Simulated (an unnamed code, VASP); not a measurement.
# Si2Ni: VASP beside the unnamed code

One calculation is typed for both programs; each brings its own data sets. How far apart do they land? The cell is taken from a series of runs on this material, whose earlier steps may have relaxed, scaled, displaced or heated it; both programs get it as it stands.

Method: plane waves, with VASP 6.6.1 beside it; PBEsol, in the unnamed code.

**1. The structure**

Symmetry: I4/mmm, No. 139, tetragonal system. The conventional cell has a = 3.659 Å, b = 3.659 Å, c = 5.691 Å, α = 90.00°, β = 90.00°, γ = 90.00°. Si has 4 Ni at 2.32 Å and 4 Si at 2.59 Å nearest. Nearest to Ni lie 8 Si at 2.32 Å. Farther neighbours are not listed.

**2. VASP: zone-centre phonons, PBEsol**

Second derivatives magnify differences that forces hide, and they need a tight electronic threshold.

Lines of VASP's logs that name or quote its potential files are left out.

INCAR reads:

```
SYSTEM = Si2Ni
PREC = Accurate
ENCUT = 600
EDIFF = 1E-08
NELM = 120
ISMEAR = 1
SIGMA = 0.2
LREAL = .FALSE.
ALGO = Normal
GGA = PS
NBANDS = 15
LASPH = .TRUE.
LORBIT = 11
LWAVE = .FALSE.
LCHARG = .FALSE.
ISIF = 2
IBRION = 8
GGA_COMPAT = .FALSE.
KPAR = 2
```

POSCAR reads:

```
Si2Ni
1.0
    0.0000000000      2.5870019497      2.8452601813
    2.5870019497      0.0000000000      2.8452601813
    2.5870019497      2.5870019497      0.0000000000
Si Ni
2 1
Direct
    0.2500000000      0.2500000000      0.2500000000
    0.7500000000      0.7500000000      0.7500000000
    0.0000000000      0.0000000000      0.0000000000
```

KPOINTS reads:

```
Automatic mesh
0
Gamma
16 16 16
0 0 0
```

The projector-augmented-wave data sets are Si and Ni (PBE family, release 64).

The run is started by

```console
> mpirun -np 2 vasp_std
```

Numbers of over 12 decimals in the logs are rounded to 6 here.

Log:

```text
[banner, memory and clock lines left out]
running    2 mpi-ranks, on    1 nodes
 distrk:  each k-point on    1 cores,    2 groups
 distr:  one band on    1 cores,    1 groups

 POSCAR found type information on POSCAR SiNi
 POSCAR found :  2 types and       3 ions
|                                                                             |
|               ----> ADVICE to this user running VASP <----                  |
|                                                                             |
|     You enforced a specific xc type in the INCAR file but a different       |
|     [... a line on the potential file left out ...]
|     I HOPE YOU KNOW WHAT YOU ARE DOING!                                     |
|                                                                             |

 LDA part: xc-table for (Slater+PW92), standard interpolation
 POSCAR, INCAR and KPOINTS ok, starting setup
 FFT: planning ... GRIDC
 FFT: planning ... GRID_SOFT
 FFT: planning ... GRID
 WAVECAR not read
 entering main loop
       N       E                     dE             d eps       ncg     rms          rms(c)
DAV:   1     0.723104951630E+02    0.72310E+02   -0.87168E+03 10478   0.139E+03
DAV:   2    -0.170702934304E+02   -0.89381E+02   -0.82650E+02 11135   0.244E+02
DAV:   3    -0.211650362995E+02   -0.40947E+01   -0.40118E+01 13767   0.565E+01
DAV:   4    -0.212340820285E+02   -0.69046E-01   -0.68993E-01 12459   0.680E+00
DAV:   5    -0.212358150227E+02   -0.17330E-02   -0.17328E-02 13882   0.116E+00    0.176E+01
DAV:   6    -0.260616469703E+02   -0.48258E+01   -0.47536E+01 11310   0.168E+02    0.255E+01
DAV:   7    -0.190583130088E+02    0.70033E+01   -0.14444E+01 13151   0.104E+02    0.408E+00
DAV:   8    -0.189701250845E+02    0.88188E-01   -0.19617E+00 15460   0.224E+01    0.272E+00
DAV:   9    -0.189198597085E+02    0.50265E-01   -0.25901E-01 13557   0.961E+00    0.642E-01
DAV:  10    -0.189179802507E+02    0.18795E-02   -0.89538E-03 15465   0.184E+00    0.301E-01
DAV:  11    -0.189177988702E+02    0.18138E-03   -0.84887E-04 16577   0.330E-01    0.500E-02
DAV:  12    -0.189178139671E+02   -0.15097E-04   -0.42632E-05 13154   0.935E-02    0.233E-02
DAV:  13    -0.189178095739E+02    0.43932E-05   -0.11708E-05 14248   0.879E-02    0.523E-03
DAV:  14    -0.189178095721E+02    0.18226E-08   -0.12706E-06 12789   0.908E-03    0.286E-03
DAV:  15    -0.189178095691E+02    0.29715E-08   -0.19103E-07 15675   0.988E-03    0.425E-04
DAV:  16    -0.189178095920E+02   -0.22846E-07   -0.18947E-08  9513   0.970E-04    0.240E-04
DAV:  17    -0.189178095968E+02   -0.47917E-08   -0.55769E-10  7601   0.329E-04
   1 F= -.18917810E+02 E0= -.18917871E+02  d E =0.183136E-03
 Linear response reoptimize wavefunctions to high precision
DAV:   1    -0.189178096053E+02   -0.85226E-08   -0.59905E-10  8049   0.581E-04
DAV:   2    -0.189178096054E+02   -0.53660E-10   -0.26642E-10  6383   0.138E-04
 Linear response DOF=           4
 Linear response progress:
  Degree of freedom:   1/  4
       N       E                     dE             d eps       ncg     rms          rms(c)
RMM:   1    -0.201797517014E-01   -0.20180E-01    0.37355E-02 83978   0.122E+00
RMM:   2    -0.178791160021E-01    0.23006E-02   -0.11392E-03 48847   0.535E-01    0.102E-01
RMM:   3    -0.180500537365E-01   -0.17094E-03   -0.42916E-04 55451   0.149E-01    0.542E-02
RMM:   4    -0.182181849289E-01   -0.16813E-03   -0.68349E-05 53099   0.586E-02    0.898E-03
RMM:   5    -0.182081521360E-01    0.10033E-04   -0.42158E-06 57505   0.155E-02    0.482E-03
RMM:   6    -0.182003092186E-01    0.78429E-05   -0.40890E-07 58170   0.485E-03    0.876E-04
RMM:   7    -0.182028476504E-01   -0.25384E-05   -0.26601E-08 53368   0.227E-03    0.798E-04
RMM:   8    -0.182041367337E-01   -0.12891E-05   -0.17267E-08 52816   0.124E-03    0.363E-04
RMM:   9    -0.182030583709E-01    0.10784E-05   -0.21022E-09 58367   0.398E-04    0.614E-05
RMM:  10    -0.182029447176E-01    0.11365E-06   -0.50879E-10 60947   0.117E-04    0.171E-05
RMM:  11    -0.182029136367E-01    0.31081E-07   -0.44704E-10 59402   0.400E-05    0.720E-06
RMM:  12    -0.182029172284E-01   -0.35916E-08   -0.94505E-10 60099   0.160E-05    0.194E-06
 first order change of Fermi-energy  -0.15860E-04
 force on displaced ion       1 direction 1 : -10.294   0.000  -0.000
 Linear response progress:
  Degree of freedom:   2/  4
       N       E                     dE             d eps       ncg     rms          rms(c)
RMM:   1    -0.203476887784E-01   -0.20348E-01    0.22769E-02 44733   0.125E+00
RMM:   2    -0.176236346288E-01    0.27241E-02   -0.11272E-03 28151   0.544E-01    0.878E-02
RMM:   3    -0.177997034298E-01   -0.17607E-03   -0.46051E-04 31442   0.155E-01    0.489E-02
RMM:   4    -0.179460417959E-01   -0.14634E-03   -0.61082E-05 29526   0.598E-02    0.788E-03
RMM:   5    -0.179349291886E-01    0.11113E-04   -0.41044E-06 32143   0.161E-02    0.506E-03
RMM:   6    -0.179182478804E-01    0.16681E-04   -0.86493E-07 29928   0.829E-03    0.259E-03
RMM:   7    -0.179187876826E-01   -0.53980E-06   -0.12708E-07 28005   0.528E-03    0.524E-04
RMM:   8    -0.179222801241E-01   -0.34924E-05   -0.42537E-08 32303   0.144E-03    0.371E-04
RMM:   9    -0.179214612935E-01    0.81883E-06   -0.55554E-09 32721   0.486E-04    0.650E-05
RMM:  10    -0.179213394517E-01    0.12184E-06    0.13743E-09 33454   0.189E-04    0.260E-05
RMM:  11    -0.179213052956E-01    0.34156E-07    0.13435E-10 32979   0.617E-05    0.832E-06
RMM:  12    -0.179213227155E-01   -0.17420E-07   -0.12461E-10 33989   0.212E-05    0.320E-06
RMM:  13    -0.179213157744E-01    0.69411E-08   -0.64718E-11 33456   0.863E-06    0.893E-07
 first order change of Fermi-energy  -0.10296E-03
 force on displaced ion       1 direction 3 :   0.000   0.000  -7.414
 Linear response progress:
  Degree of freedom:   3/  4
       N       E                     dE             d eps       ncg     rms          rms(c)
RMM:   1    -0.191525842035E+00   -0.19153E+00   -0.10691E-01 29140   0.255E+00
RMM:   2    -0.187948495513E+00    0.35773E-02   -0.24067E-03 26498   0.618E-01    0.207E-01
RMM:   3    -0.187777043934E+00    0.17145E-03   -0.32066E-04 29349   0.138E-01    0.122E-01
RMM:   4    -0.188429833397E+00   -0.65279E-03   -0.38357E-04 31203   0.138E-01    0.765E-03
RMM:   5    -0.188384001667E+00    0.45832E-04   -0.63172E-06 32142   0.253E-02    0.444E-03
RMM:   6    -0.188366791733E+00    0.17210E-04   -0.56858E-07 32370   0.565E-03    0.973E-04
RMM:   7    -0.188357527866E+00    0.92639E-05   -0.28695E-08 31564   0.182E-03    0.497E-04
RMM:   8    -0.188355677695E+00    0.18502E-05   -0.11779E-08 29202   0.922E-04    0.205E-04
RMM:   9    -0.188353778989E+00    0.18987E-05   -0.85644E-10 33135   0.294E-04    0.311E-05
RMM:  10    -0.188353398394E+00    0.38059E-06   -0.16823E-10 34291   0.736E-05    0.137E-05
RMM:  11    -0.188353380926E+00    0.17468E-07    0.29353E-10 33685   0.267E-05    0.311E-06
RMM:  12    -0.188353369880E+00    0.11046E-07    0.38284E-10 34415   0.120E-05    0.106E-06
RMM:  13    -0.188353371193E+00   -0.13125E-08   -0.30731E-11 31326   0.806E-06    0.270E-07
 first order change of Fermi-energy  -0.73825E-04
 force on displaced ion       3 direction 1 : -10.861   0.000   0.000
 Linear response progress:
  Degree of freedom:   4/  4
       N       E                     dE             d eps       ncg     rms          rms(c)
RMM:   1    -0.193448847298E+00   -0.19345E+00   -0.11500E-01 16483   0.257E+00
RMM:   2    -0.188423330518E+00    0.50255E-02   -0.26259E-03 14913   0.645E-01    0.208E-01
RMM:   3    -0.188229662196E+00    0.19367E-03   -0.35457E-04 16568   0.143E-01    0.122E-01
RMM:   4    -0.188799228002E+00   -0.56957E-03   -0.38177E-04 17584   0.136E-01    0.814E-03
RMM:   5    -0.188761752237E+00    0.37476E-04   -0.71196E-06 17823   0.260E-02    0.461E-03
RMM:   6    -0.188758491070E+00    0.32612E-05   -0.68510E-07 16288   0.934E-03    0.360E-03
RMM:   7    -0.188753172048E+00    0.53190E-05   -0.26977E-07 16218   0.640E-03    0.758E-04
RMM:   8    -0.188745561518E+00    0.76105E-05   -0.53238E-08 18514   0.164E-03    0.278E-04
RMM:   9    -0.188743508813E+00    0.20527E-05   -0.27531E-09 17794   0.487E-04    0.618E-05
RMM:  10    -0.188743282535E+00    0.22628E-06   -0.73392E-10 18629   0.151E-04    0.298E-05
RMM:  11    -0.188743036284E+00    0.24625E-06    0.65027E-11 19033   0.479E-05    0.820E-06
RMM:  12    -0.188742977647E+00    0.58637E-07   -0.33844E-10 19118   0.180E-05    0.328E-06
RMM:  13    -0.188742958353E+00    0.19295E-07   -0.36856E-11 18603   0.112E-05    0.869E-07
RMM:  14    -0.188742966175E+00   -0.78219E-08    0.82880E-11 16686   0.644E-06    0.256E-07
 first order change of Fermi-energy  -0.26914E-03
 force on displaced ion       3 direction 3 :   0.000   0.000 -11.955
 Linear response finished
```

From OUTCAR (step 2):

```text
ion  position               nearest neighbor table
   1  0.250  0.250  0.250-   3 2.32   3 2.32   3 2.32   3 2.32   2 2.59   2 2.59   2 2.59   2 2.59
                             2 2.85   2 2.85
   2  0.750  0.750  0.750-   3 2.32   3 2.32   3 2.32   3 2.32   1 2.59   1 2.59   1 2.59   1 2.59
                             1 2.85   1 2.85
   3  0.000  0.000  0.000-   2 2.32   2 2.32   2 2.32   1 2.32   2 2.32   1 2.32   1 2.32   1 2.32

  LATTYP: Found a body centered tetragonal cell.
 ALAT       =     3.6585732432
 C/A-ratio  =     1.5553933144

 Subroutine GETGRP returns: Found 16 space group operations
 (whereof 16 operations were pure point group operations)

The static configuration has the point symmetry D_4h.

 Found    349 irreducible k-points:

   k-points           NKPTS =    349   k-points in BZ     NKDIM =    349   number of bands    NBANDS=     15

   dimension x,y,z NGX =    32 NGY =   32 NGZ =   30
   dimension x,y,z NGXF=    64 NGYF=   64 NGZF=   60

   ENCUT  =  600.0 eV  44.10 Ry    6.64 a.u.   7.68  7.68  7.31*2*pi/ulx,y,z

   NELECT =      18.0000    total number of electrons

 k-points in reciprocal lattice and weights: Automatic mesh
   0.00000000  0.00000000  0.00000000       0.000
   0.06250000  0.00000000  0.00000000       0.002
   0.12500000  0.00000000  0.00000000       0.002
   0.18750000 -0.00000000  0.00000000       0.002
   0.25000000  0.00000000  0.00000000       0.002
   0.31250000  0.00000000  0.00000000       0.002
   0.37500000 -0.00000000  0.00000000       0.002
   0.43750000  0.00000000  0.00000000       0.002
   0.50000000  0.00000000  0.00000000       0.001
[...]
-0.31250000  0.18750000  0.50000000       0.001
  -0.25000000  0.25000000  0.50000000       0.000

 average (electrostatic) potential at core
       1 -79.1248       2 -79.1248       3 -81.7355

  Total        1.7210713      1.7210713      0.0431203      0.0000000     -0.0000000      0.0000000
  in kB       72.4042308     72.4042308      1.8140412      0.0000000     -0.0000000      0.0000000
  external PRESSURE =      48.8741676 kB  Pullay stress =       0.0000000 kB

  energy-cutoff  :      600.00
  volume of cell :       38.08
      direct lattice vectors                 reciprocal lattice vectors
     0.000000000  2.587001950  2.845260181    -0.193273917  0.193273917  0.175730853
     2.587001950  0.000000000  2.845260181     0.193273917 -0.193273917  0.175730853
     2.587001950  2.587001950  0.000000000     0.193273917  0.193273917 -0.175730853

 POSITION                                       TOTAL-FORCE (eV/Angst)
 -----------------------------------------------------------------------------------
      1.29350      1.29350      1.42263        -0.000000     -0.000000     -0.000000
      3.88050      3.88050      4.26789         0.000000      0.000000      0.000000
      0.00000      0.00000      0.00000         0.000000      0.000000      0.000000
 -----------------------------------------------------------------------------------
    total drift:                                0.000000     -0.000000      0.000000

 Eigenvectors and eigenvalues of the dynamical matrix
 ----------------------------------------------------

   1 f  =   11.486076 THz    72.169142 2PiTHz  383.134247 cm-1    47.502571 meV
             X         Y         Z           dx          dy          dz
      1.293501  1.293501  1.422630     0.701959    0.085166    0.000000
      3.880503  3.880503  4.267890    -0.701959   -0.085166   -0.000000
      0.000000  0.000000  0.000000     0.000000    0.000000    0.000000

   2 f  =   11.486076 THz    72.169142 2PiTHz  383.134247 cm-1    47.502571 meV
             X         Y         Z           dx          dy          dz
      1.293501  1.293501  1.422630     0.085166   -0.701959   -0.000000
      3.880503  3.880503  4.267890    -0.085166    0.701959    0.000000
      0.000000  0.000000  0.000000     0.000000   -0.000000   -0.000000

   3 f  =   10.087369 THz    63.380811 2PiTHz  336.478425 cm-1    41.717989 meV
             X         Y         Z           dx          dy          dz
      1.293501  1.293501  1.422630    -0.000000   -0.000000   -0.505352
      3.880503  3.880503  4.267890    -0.000000   -0.000000   -0.505352
      0.000000  0.000000  0.000000    -0.000000    0.000000    0.699455

   4 f  =    9.615777 THz    60.417710 2PiTHz  320.747800 cm-1    39.767641 meV
             X         Y         Z           dx          dy          dz
      1.293501  1.293501  1.422630     0.233827    0.448061   -0.000000
      3.880503  3.880503  4.267890     0.233827    0.448061    0.000000
      0.000000  0.000000  0.000000    -0.323570   -0.620027    0.000000

   5 f  =    9.615777 THz    60.417710 2PiTHz  320.747800 cm-1    39.767641 meV
             X         Y         Z           dx          dy          dz
      1.293501  1.293501  1.422630     0.448061   -0.233827    0.000000
      3.880503  3.880503  4.267890     0.448061   -0.233827   -0.000000
      0.000000  0.000000  0.000000    -0.620027    0.323570   -0.000000

   6 f  =    8.778594 THz    55.157536 2PiTHz  292.822393 cm-1    36.305333 meV
             X         Y         Z           dx          dy          dz
      1.293501  1.293501  1.422630    -0.000000   -0.000000   -0.707107
      3.880503  3.880503  4.267890    -0.000000   -0.000000    0.707107
      0.000000  0.000000  0.000000     0.000000    0.000000   -0.000000

   7 f/i=    0.000976 THz     0.006133 2PiTHz    0.032558 cm-1     0.004037 meV
             X         Y         Z           dx          dy          dz
      1.293501  1.293501  1.422630     0.474063   -0.140818    0.000000
      3.880503  3.880503  4.267890     0.474063   -0.140818    0.000000
      0.000000  0.000000  0.000000     0.685162   -0.203524    0.000000

   8 f/i=    0.000976 THz     0.006133 2PiTHz    0.032558 cm-1     0.004037 meV
             X         Y         Z           dx          dy          dz
      1.293501  1.293501  1.422630     0.140818    0.474063   -0.000000
      3.880503  3.880503  4.267890     0.140818    0.474063   -0.000000
      0.000000  0.000000  0.000000     0.203524    0.685162   -0.000000

   9 f/i=    0.002096 THz     0.013169 2PiTHz    0.069914 cm-1     0.008668 meV
             X         Y         Z           dx          dy          dz
      1.293501  1.293501  1.422630     0.000000    0.000000    0.494590
      3.880503  3.880503  4.267890     0.000000    0.000000    0.494590
      0.000000  0.000000  0.000000     0.000000    0.000000    0.714676

 ELASTIC MODULI CONTR FROM IONIC RELAXATION (kBar)
 Direction    XX          YY          ZZ          XY          YZ          ZX
 --------------------------------------------------------------------------------
 XX           0.0000      0.0000      0.0000      0.0000      0.0000      0.0000
 YY           0.0000      0.0000      0.0000      0.0000      0.0000      0.0000
 ZZ           0.0000      0.0000     -0.0000     -0.0000     -0.0000     -0.0000
 XY           0.0000      0.0000     -0.0000   -459.3576      0.0000     -0.0000
 YZ           0.0000      0.0000     -0.0000      0.0000   -418.4140      0.0000
 ZX           0.0000      0.0000     -0.0000     -0.0000     -0.0000   -402.6310
 --------------------------------------------------------------------------------
```

[end of part 1 of 2]

[Lines on the potential files, build, host, timing and source positions are cut from VASP's logs without a mark.]

[Logs are printed without paths, hosts, clocks, repeated set-up lines and the standing remarks that a program may print on its own settings, such as how far it seeks lower states.]

[Hosts, paths, dates, database ids (printed as entryN), source tags and the programs' standing remarks are cut or masked in the printed files.]

[VASP runs that did not converge can be left out without a line of their own.]
